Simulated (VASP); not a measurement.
# RbLuO2 (R-3m) in VASP: notebook

Runs on RbLuO2. Level: PBEsol. Tasks: single point.

Everything below comes from runs of VASP 6.6.1. Logs are shortened: lines on timing, memory, paths and dates and some standing lists are left out, and cuts for length are marked.

**1. The cell of the first run**

Symmetry: R-3m, No. 166, trigonal system. The conventional cell has a = 3.363 Å, b = 3.363 Å, c = 19.129 Å, α = 90.00°, β = 90.00°, γ = 120.00°. Rb (site symmetry -3m) has 6 O at 2.83 Å and 6 Rb at 3.36 Å within 3.7 Å. Lu (site symmetry -3m) has 6 O at 2.24 Å within 3.0 Å. Within 3.0 Å of O (site symmetry 3m) lie 3 Lu at 2.24 Å and 3 Rb at 2.83 Å and 3 O at 2.97 Å.

**2. Single point, PBEsol**

File INCAR:

```
SYSTEM = RbLuO2
PREC = Accurate
ENCUT = 520
EDIFF = 1E-6
ISMEAR = 0
SIGMA = 0.01
LREAL = .FALSE.
LASPH = .TRUE.
NELM = 80
ALGO = Normal
ISIF = 2
LWAVE = .FALSE.
LCHARG = .FALSE.
GGA = PS
NBANDS = 31
```

File KPOINTS:

```
regular mesh
0
G
  8 8 8
  0 0 0
```

File POSCAR:

```
RbLuO2
1.0
    1.6817465864      0.9709568443      6.3763952343
   -1.6817465864      0.9709568443      6.3763952343
    0.0000000000     -1.9419136887      6.3763952343
Rb Lu O
1 1 2
Direct
    0.0000000000      0.0000000000      0.0000000000
    0.5000000000      0.5000000000      0.5000000000
    0.2255175399      0.2255175399      0.2255175399
    0.7744824601      0.7744824601      0.7744824601
```

Potentials or basis: VASP PAW PBE potentials, release 64 (Rb_sv, Lu, O).

The run is started by

```bash
$ cat potpaw_PBE.64/Rb_sv/POTCAR potpaw_PBE.64/Lu/POTCAR potpaw_PBE.64/O/POTCAR > POTCAR
$ mpirun -np 1 vasp_std > vasp.out
```

OUTCAR:

```text
SYSTEM = RbLuO2
   PREC = Accurate
   ENCUT = 520
   EDIFF = 1E-6
   ISMEAR = 0
   LREAL = .FALSE.
   LASPH = .TRUE.
   NELM = 80
   ISIF = 2
   GGA = PS

 ion  position               nearest neighbor table
   1  0.000  0.000  0.000-   4 2.83   3 2.83   4 2.83   4 2.83   3 2.83   3 2.83   2 3.73   2 3.73
                             2 3.73   2 3.73   2 3.73   2 3.73
   2  0.500  0.500  0.500-   3 2.24   4 2.24   3 2.24   3 2.24   4 2.24   4 2.24   1 3.73   1 3.73
                             1 3.73   1 3.73   1 3.73   1 3.73
   3  0.226  0.226  0.226-   2 2.24   2 2.24   2 2.24   1 2.83   1 2.83   1 2.83
   4  0.774  0.774  0.774-   2 2.24   2 2.24   2 2.24   1 2.83   1 2.83   1 2.83

  LATTYP: Found a trigonal (rhomboedric) cell.
 ALAT       =     6.6655416103
 COS(alpha) =     0.8726848115

  Lattice vectors:

 A1 = (   1.6817465864,   0.9709568443,   6.3763952343)
 A2 = (  -1.6817465864,   0.9709568443,   6.3763952343)
 A3 = (   0.0000000000,  -1.9419136887,   6.3763952343)

Analysis of symmetry for initial positions (statically):
=====================================================================
 Subroutine PRICEL returns:
 Original cell was already a primitive cell.

 Routine SETGRP: Setting up the symmetry group for a
 trigonal (rhombohedral) supercell.

 Subroutine GETGRP returns: Found 12 space group operations
 (whereof 12 operations were pure point group operations)
 out of a pool of 12 trial point group operations.

The static configuration has the point symmetry D_3d.

Analysis of symmetry for dynamics (positions and initial velocities):
=====================================================================
 Subroutine PRICEL returns:
 Original cell was already a primitive cell.

 Routine SETGRP: Setting up the symmetry group for a
 trigonal (rhombohedral) supercell.

 Subroutine GETGRP returns: Found 12 space group operations
 (whereof 12 operations were pure point group operations)
 out of a pool of 12 trial point group operations.

The dynamic configuration has the point symmetry D_3d.

 Subroutine INISYM returns: Found 12 space group operations
 (whereof 12 operations are pure point group operations),
 and found     1 'primitive' translations

----------------------------------------------------------------------------------------

                                     Primitive cell

  volume of cell :      62.4722

  direct lattice vectors                    reciprocal lattice vectors
     1.681746586  0.970956844  6.376395234     0.297309954  0.171651982  0.052276141
    -1.681746586  0.970956844  6.376395234    -0.297309954  0.171651982  0.052276141
     0.000000000 -1.941913689  6.376395234     0.000000000 -0.343303964  0.052276141

  length of vectors
     6.665541610  6.665541610  6.665541610     0.347261294  0.347261294  0.347261294

  position of ions in fractional coordinates (direct lattice)
     0.000000000  0.000000000  0.000000000
     0.500000000  0.500000000  0.500000000
     0.225517540  0.225517540  0.225517540
     0.774482460  0.774482460  0.774482460

  ion indices of the primitive-cell ions
   primitive index   ion index
                 1           1
                 2           2
                 3           3
                 4           4

----------------------------------------------------------------------------------------

 KPOINTS: regular mesh

Automatic generation of k-mesh.
 Grid dimensions read from file:
 generate k-points for:    8    8    8

 Generating k-lattice:

  Cartesian coordinates                     Fractional coordinates (reciprocal lattice)
     0.037163744  0.021456498  0.006534518     0.125000000 -0.000000000  0.000000000
    -0.037163744  0.021456498  0.006534518    -0.000000000  0.125000000  0.000000000
     0.000000000 -0.042912995  0.006534518     0.000000000  0.000000000  0.125000000

  Length of vectors
     0.043407662  0.043407662  0.043407662

  Shift w.r.t. Gamma in fractional coordinates (k-lattice)
     0.000000000  0.000000000  0.000000000

 Subroutine IBZKPT returns following result:
 ===========================================

 Found     65 irreducible k-points:

 Following reciprocal coordinates:
            Coordinates               Weight
  0.000000  0.000000  0.000000      1.000000
  0.125000  0.000000  0.000000      6.000000
  0.250000  0.000000  0.000000      6.000000
  0.375000  0.000000  0.000000      6.000000
  0.500000  0.000000  0.000000      3.000000
  0.125000  0.125000  0.000000      6.000000
[... 16 lines left out ...]
  0.250000  0.125000  0.125000      6.000000
  0.375000  0.125000  0.125000      6.000000
 [... further k-points ...]
   k-points           NKPTS =     65   k-points in BZ     NKDIM =     65   number of bands    NBANDS=     31
   number of dos      NEDOS =    301   number of ions     NIONS =      4
   total plane-waves  NPLWV = 125000
   dimension x,y,z NGX =    50 NGY =   50 NGZ =   50
   dimension x,y,z NGXF=   100 NGYF=  100 NGZF=  100
   ions per type =               1   1   2
   NGX,Y,Z   is equivalent  to a cutoff of  12.47, 12.47, 12.47 a.u.
   NGXF,Y,Z  is equivalent  to a cutoff of  24.94, 24.94, 24.94 a.u.
 SYSTEM =  RbLuO2
   PREC   = accura    normal or accurate (medium, high low for compatibility)
   ISTART =      0    job   : 0-new  1-cont  2-samecut
   ICHARG =      2    charge: 1-file 2-atom 10-const
   ISPIN  =      1    spin polarized calculation?
   LNONCOLLINEAR =      F non collinear calculations
   LSORBIT =      F    spin-orbit coupling
   LASPH  =      T    aspherical Exc in radial PAW
   ENCUT  =  520.0 eV  38.22 Ry    6.18 a.u.  12.39 12.39 12.39*2*pi/ulx,y,z
   NELM   =     80;   NELMIN=  2; NELMDL= -5     # of ELM steps
   EDIFF  = 0.1E-05   stopping-criterion for ELM
   LREAL  =      F    real-space projection
   EDIFFG = 0.1E-04   stopping-criterion for IOM
   NSW    =      0    number of steps for IOM
   IBRION =     -1    ionic relax: 0-MD 1-quasi-New 2-CG
   NFREE  =      0    steps in history (QN), initial steepest desc. (CG)
   ISIF   =      2    stress and relaxation
   ISYM   =      2    0-nonsym 1-usesym 2-fastsym
   POTIM  = 0.5000    time-step for ionic-motion
   TEBEG  =    0.0;   TEEND  =   0.0 temperature during run
   PSTRESS=    0.0 pullay stress
   NELECT =      46.0000    total number of electrons
   NUPDOWN=      -1.0000    fix difference up-down
   EMIN   =  10.00;   EMAX   =-10.00  energy-range for DOS
   EFERMI =   0.00;   METHOD = LEGACY
   ISMEAR =     0;   SIGMA  =   0.01  broadening in eV -4-tet -1-fermi 0-gaus
   EFERMI_NEDOS =   21; number of points for ismear=-14 and -15
   IALGO  =     38    algorithm
   IMIX   =      4    mixing-type and parameters
     AMIX     =   0.40;   BMIX     =  1.00
     AMIX_MAG =   1.60;   BMIX_MAG =  1.00
  volume/ion in A,a.u.               =      15.62       105.40
  Fermi-wavevector in a.u.,A,eV,Ry     =   1.478309  2.793598 29.734124  2.185396
  Thomas-Fermi vector in A             =   2.592606
   LORBIT       =      0    0 simple, 1 ext, 2 COOP (PROOUT), +10 PAW based schemes
   GGA     = PS    functional components
   LHFCALC =     F    Hartree Fock is set to
   AEXX    =    0.0000 exact exchange contribution
   IVDW    =     0    specifies the selected vdW correction
   LEPSILON=     F    determine dielectric tensor
   LRPA    =     F    only Hartree local field effects (RPA)
 non-spin polarized calculation
 Gauss-broadening in eV      SIGMA  =   0.01
  energy-cutoff  :      520.00
  volume of cell :       62.47
 maximum number of plane-waves:      1703
 NGX is ok and might be reduce to    50
   NGX = 25   NGY = 25   NGZ = 25

 number of electron      46.0000004 magnetization

 Free energy of the ion-electron system (eV)
  ---------------------------------------------------
  ext. energy  EPLUGINS =         0.00000000
  ---------------------------------------------------
  free energy    TOTEN  =       -27.33661111 eV

  energy without entropy =      -27.33661111  energy(sigma->0) =      -27.33661111

 E-fermi :   1.6399     XC(G=0): -10.9855

 val. band max:        1.5227314090   @ k =   0.0000   0.0000   0.0000
 cond. band min:       4.7081488985   @ k =   0.5000   0.5000   0.0000
 fundamental gap:      3.1854174896
 Fermi energy:         1.6398513416

 k-point     1 :       0.0000    0.0000    0.0000
  band No.  band energies     occupation
      1     -51.6532      2.00000
      2     -24.4488      2.00000
      3     -22.7768      2.00000
      4     -22.1578      2.00000
      5     -22.1578      2.00000
      6     -14.8307      2.00000
[... 23 lines left out ...]
     30       9.9956      0.00000
     31      10.0126      0.00000

 k-point     2 :       0.1250    0.0000    0.0000
  band No.  band energies     occupation
      1     -51.6481      2.00000
      2     -24.3980      2.00000
      3     -22.7418      2.00000
      4     -22.2953      2.00000
      5     -22.1800      2.00000
      6     -14.6597      2.00000
[... 23 lines left out ...]
     30      10.4626      0.00000
     31      10.7582      0.00000

 k-point     3 :       0.2500    0.0000    0.0000
  band No.  band energies     occupation
      1     -51.6359      2.00000
      2     -24.2716      2.00000
      3     -22.6739      2.00000
      4     -22.5851      2.00000
      5     -22.2330      2.00000
      6     -14.3418      2.00000
[... 23 lines left out ...]
     30      10.3127      0.00000
     31      11.6061      0.00000

 k-point     4 :       0.3750    0.0000    0.0000
  band No.  band energies     occupation
      1     -51.6237      2.00000
      2     -24.1396      2.00000
      3     -22.8972      2.00000
      4     -22.5537      2.00000
      5     -22.2853      2.00000
      6     -14.4272      2.00000
[... 23 lines left out ...]
     30      11.2996      0.00000
     31      11.9838      0.00000

 k-point     5 :       0.5000    0.0000    0.0000
  band No.  band energies     occupation
      1     -51.6186      2.00000
      2     -24.0831      2.00000
      3     -23.0065      2.00000
      4     -22.5164      2.00000
      5     -22.3068      2.00000
      6     -14.5181      2.00000
[... 23 lines left out ...]
     30      11.3496      0.00000
     31      12.2294      0.00000
[... 542 lines left out ...]
     30      12.2565      0.00000
     31      12.4845      0.00000

 k-point    22 :       0.1250    0.1250    0.1250
  band No.  band energies     occupation
      1     -51.6532      2.00000
      2     -24.4505      2.00000
      3     -22.7737      2.00000
      4     -22.1578      2.00000
      5     -22.1578      2.00000
      6     -14.8564      2.00000
[... 23 lines left out ...]
     30       9.9841      0.00000
     31       9.9841      0.00000

 k-point    23 :       0.2500    0.1250    0.1250
  band No.  band energies     occupation
      1     -51.6481      2.00000
      2     -24.4002      2.00000
      3     -22.7376      2.00000
      4     -22.2955      2.00000
      5     -22.1800      2.00000
      6     -14.6926      2.00000
[... 23 lines left out ...]
     30      10.4010      0.00000
     31      10.4387      0.00000

 k-point    24 :       0.3750    0.1250    0.1250
  band No.  band energies     occupation
      1     -51.6359      2.00000
      2     -24.2731      2.00000
      3     -22.6727      2.00000
      4     -22.5838      2.00000
      5     -22.2330      2.00000
      6     -14.3409      2.00000
[... 23 lines left out ...]
     30      10.0973      0.00000
     31      11.4991      0.00000

 [... further k-points ...]

------------------------ aborting loop because EDIFF is reached ----------------------------------------

  FORCE on cell =-STRESS in cart. coord.  units (eV):
  Direction    XX          YY          ZZ          XY          YZ          ZX
  --------------------------------------------------------------------------------------
  -------------------------------------------------------------------------------------
  Total        1.0565661      1.0565661      0.9796651      0.0000000     -0.0000000      0.0000000
  in kB       27.0969422     27.0969422     25.1247213      0.0000000     -0.0000000      0.0000000
  external PRESSURE =      26.4395352 kB  Pullay stress =       0.0000000 kB

 VOLUME and BASIS-vectors are now :
 -----------------------------------------------------------------------------
  energy-cutoff  :      520.00
  volume of cell :       62.47
      direct lattice vectors                 reciprocal lattice vectors
     1.681746586  0.970956844  6.376395234     0.297309954  0.171651982  0.052276141
    -1.681746586  0.970956844  6.376395234    -0.297309954  0.171651982  0.052276141
     0.000000000 -1.941913689  6.376395234     0.000000000 -0.343303964  0.052276141

 POSITION                                       TOTAL-FORCE (eV/Angst)
 -----------------------------------------------------------------------------------
      0.00000      0.00000      0.00000         0.000000      0.000000     -0.000000
      0.00000     -0.00000      9.56459         0.000000     -0.000000     -0.000000
      0.00000     -0.00000      4.31397         0.000000     -0.000000      0.055182
      0.00000     -0.00000     14.81522         0.000000      0.000000     -0.055182
 -----------------------------------------------------------------------------------
    total drift:                                0.000000      0.000000      0.000000

  FREE ENERGIE OF THE ION-ELECTRON SYSTEM (eV)
  ---------------------------------------------------
  free  energy   TOTEN  =       -27.3366111074 eV

  energy  without entropy=      -27.3366111074  energy(sigma->0) =      -27.33661111
```

Run time: 4.6 min. Hardware: 1 thread of Intel Xeon 6975P-C (Granite Rapids), shared host; peak memory 0.44 GiB.

Results:

```yaml
Free_energy: -27.3366 eV
Pressure: 2.6 GPa
Largest_force: 0.055 eV/Å
Band_gap_on_the_k_mesh: 3.19 eV, indirect (least direct gap 3.50 eV)
```

Forces in eV/Å, atoms in the order of the input:
```
Rb   0.000  0.000  0.000
Lu   0.000  0.000  0.000
O    0.000  0.000  0.055
O    0.000  0.000 -0.055
```

Caveat: the PAW data sets were made with another functional, which shifts forces and pressure a little; spin-orbit coupling is left out, which moves the levels of the heavy elements. A k mesh can miss the band edges.

**3. Single point, PBEsol**

This run uses another cell than the first one, of 15.94 Å³/atom, 1.021 times its volume.

File INCAR:

```
SYSTEM = RbLuO2
PREC = Accurate
ENCUT = 520
EDIFF = 1E-6
ISMEAR = 0
SIGMA = 0.01
LREAL = .FALSE.
LASPH = .TRUE.
NELM = 60
ALGO = Normal
ISIF = 2
LWAVE = .FALSE.
LCHARG = .TRUE.
GGA = PS
LELF = .TRUE.
LVHAR = .TRUE.
NBANDS = 31
```

KPOINTS is that of step 2.

File POSCAR:

```
RbLuO2
1.0
    1.6924724643      0.9771494328      6.4273208736
   -1.6924724643      0.9771494328      6.4273208736
    0.0000000000     -1.9542988657      6.4273208736
Rb Lu O
1 1 2
Direct
    0.0000000000      0.0000000000      0.0000000000
    0.5000000000      0.5000000000      0.5000000000
    0.2250086544      0.2250086544      0.2250086544
    0.7749913456      0.7749913456      0.7749913456
```

Potentials or basis: VASP PAW PBE potentials, release 64 (Rb_sv, Lu, O).

The run is started by

```bash
$ cat potpaw_PBE.64/Rb_sv/POTCAR potpaw_PBE.64/Lu/POTCAR potpaw_PBE.64/O/POTCAR > POTCAR
$ mpirun -np 1 vasp_std > vasp.out
```

OUTCAR:

```text
SYSTEM = RbLuO2
   PREC = Accurate
   ENCUT = 520
   EDIFF = 1E-6
   ISMEAR = 0
   LREAL = .FALSE.
   LASPH = .TRUE.
   NELM = 60
   ISIF = 2
   GGA = PS

 ion  position               nearest neighbor table
   1  0.000  0.000  0.000-   4 2.86   3 2.86   4 2.86   4 2.86   3 2.86   3 2.86   2 3.76   2 3.76
                             2 3.76   2 3.76   2 3.76   2 3.76
   2  0.500  0.500  0.500-   3 2.25   4 2.25   3 2.25   3 2.25   4 2.25   4 2.25   1 3.76   1 3.76
                             1 3.76   1 3.76   1 3.76   1 3.76
   3  0.225  0.225  0.225-   2 2.25   2 2.25   2 2.25   1 2.86   1 2.86   1 2.86
   4  0.775  0.775  0.775-   2 2.25   2 2.25   2 2.25   1 2.86   1 2.86   1 2.86

[... 1019 lines left out ...]
  -------------------------------------------------------------------------------------
  Total        0.2631317      0.2631317      0.2021239      0.0000000     -0.0000000     -0.0000000
  in kB        6.6102799      6.6102799      5.0776702      0.0000000     -0.0000000     -0.0000000
  external PRESSURE =       6.0994100 kB  Pullay stress =       0.0000000 kB

 VOLUME and BASIS-vectors are now :
 -----------------------------------------------------------------------------
  energy-cutoff  :      520.00
  volume of cell :       63.78
      direct lattice vectors                 reciprocal lattice vectors
     1.692472464  0.977149433  6.427320874     0.295425781  0.170564154  0.051861941
    -1.692472464  0.977149433  6.427320874    -0.295425781  0.170564154  0.051861941
     0.000000000 -1.954298866  6.427320874     0.000000000 -0.341128309  0.051861941

 POSITION                                       TOTAL-FORCE (eV/Angst)
 -----------------------------------------------------------------------------------
      0.00000      0.00000      0.00000         0.000000      0.000000      0.000000
      0.00000     -0.00000      9.64098         0.000000      0.000000      0.000000
      0.00000     -0.00000      4.33861         0.000000     -0.000000      0.055381
      0.00000     -0.00000     14.94335         0.000000      0.000000     -0.055381
 -----------------------------------------------------------------------------------
    total drift:                                0.000000      0.000000      0.000000

  FREE ENERGIE OF THE ION-ELECTRON SYSTEM (eV)
  ---------------------------------------------------
  free  energy   TOTEN  =       -27.3499540011 eV

  energy  without entropy=      -27.3499540011  energy(sigma->0) =      -27.34995400
```

stdout:

```text
POSCAR found type information on POSCAR RbLuO
 POSCAR found :  3 types and       4 ions
 scaLAPACK will be used
 -----------------------------------------------------------------------------
|                                                                             |
|                                                                             |
|     You enforced a specific xc type in the INCAR file but a different       |
|     I HOPE YOU KNOW WHAT YOU ARE DOING!                                     |
|                                                                             |
 -----------------------------------------------------------------------------

 LDA part: xc-table for (Slater+PW92), standard interpolation
 POSCAR, INCAR and KPOINTS ok, starting setup
 FFT: planning ... GRIDC
 FFT: planning ... GRID_SOFT
 FFT: planning ... GRID
 WAVECAR not read
 entering main loop
```

Run time: 4.5 min. Hardware: 1 thread of Intel Xeon 6975P-C (Granite Rapids), shared host; peak memory 0.45 GiB.

Results:

| Item | Value |
| --- | --- |
| Free energy | -27.3500 eV |
| Pressure | 0.6 GPa |
| Largest force | 0.055 eV/Å |
| Band gap on the k mesh | 3.21 eV, indirect (least direct gap 3.44 eV) |

Forces on the atoms (eV/Å):
```
Rb   0.000  0.000  0.000
Lu   0.000  0.000  0.000
O    0.000  0.000  0.055
O    0.000  0.000 -0.055
```

Caveat: the PAW data sets were made with another functional, which shifts forces and pressure a little; spin-orbit coupling is left out, which moves the levels of the heavy elements. Expect the measured gap to be larger: semilocal functionals such as PBEsol lack the derivative discontinuity.
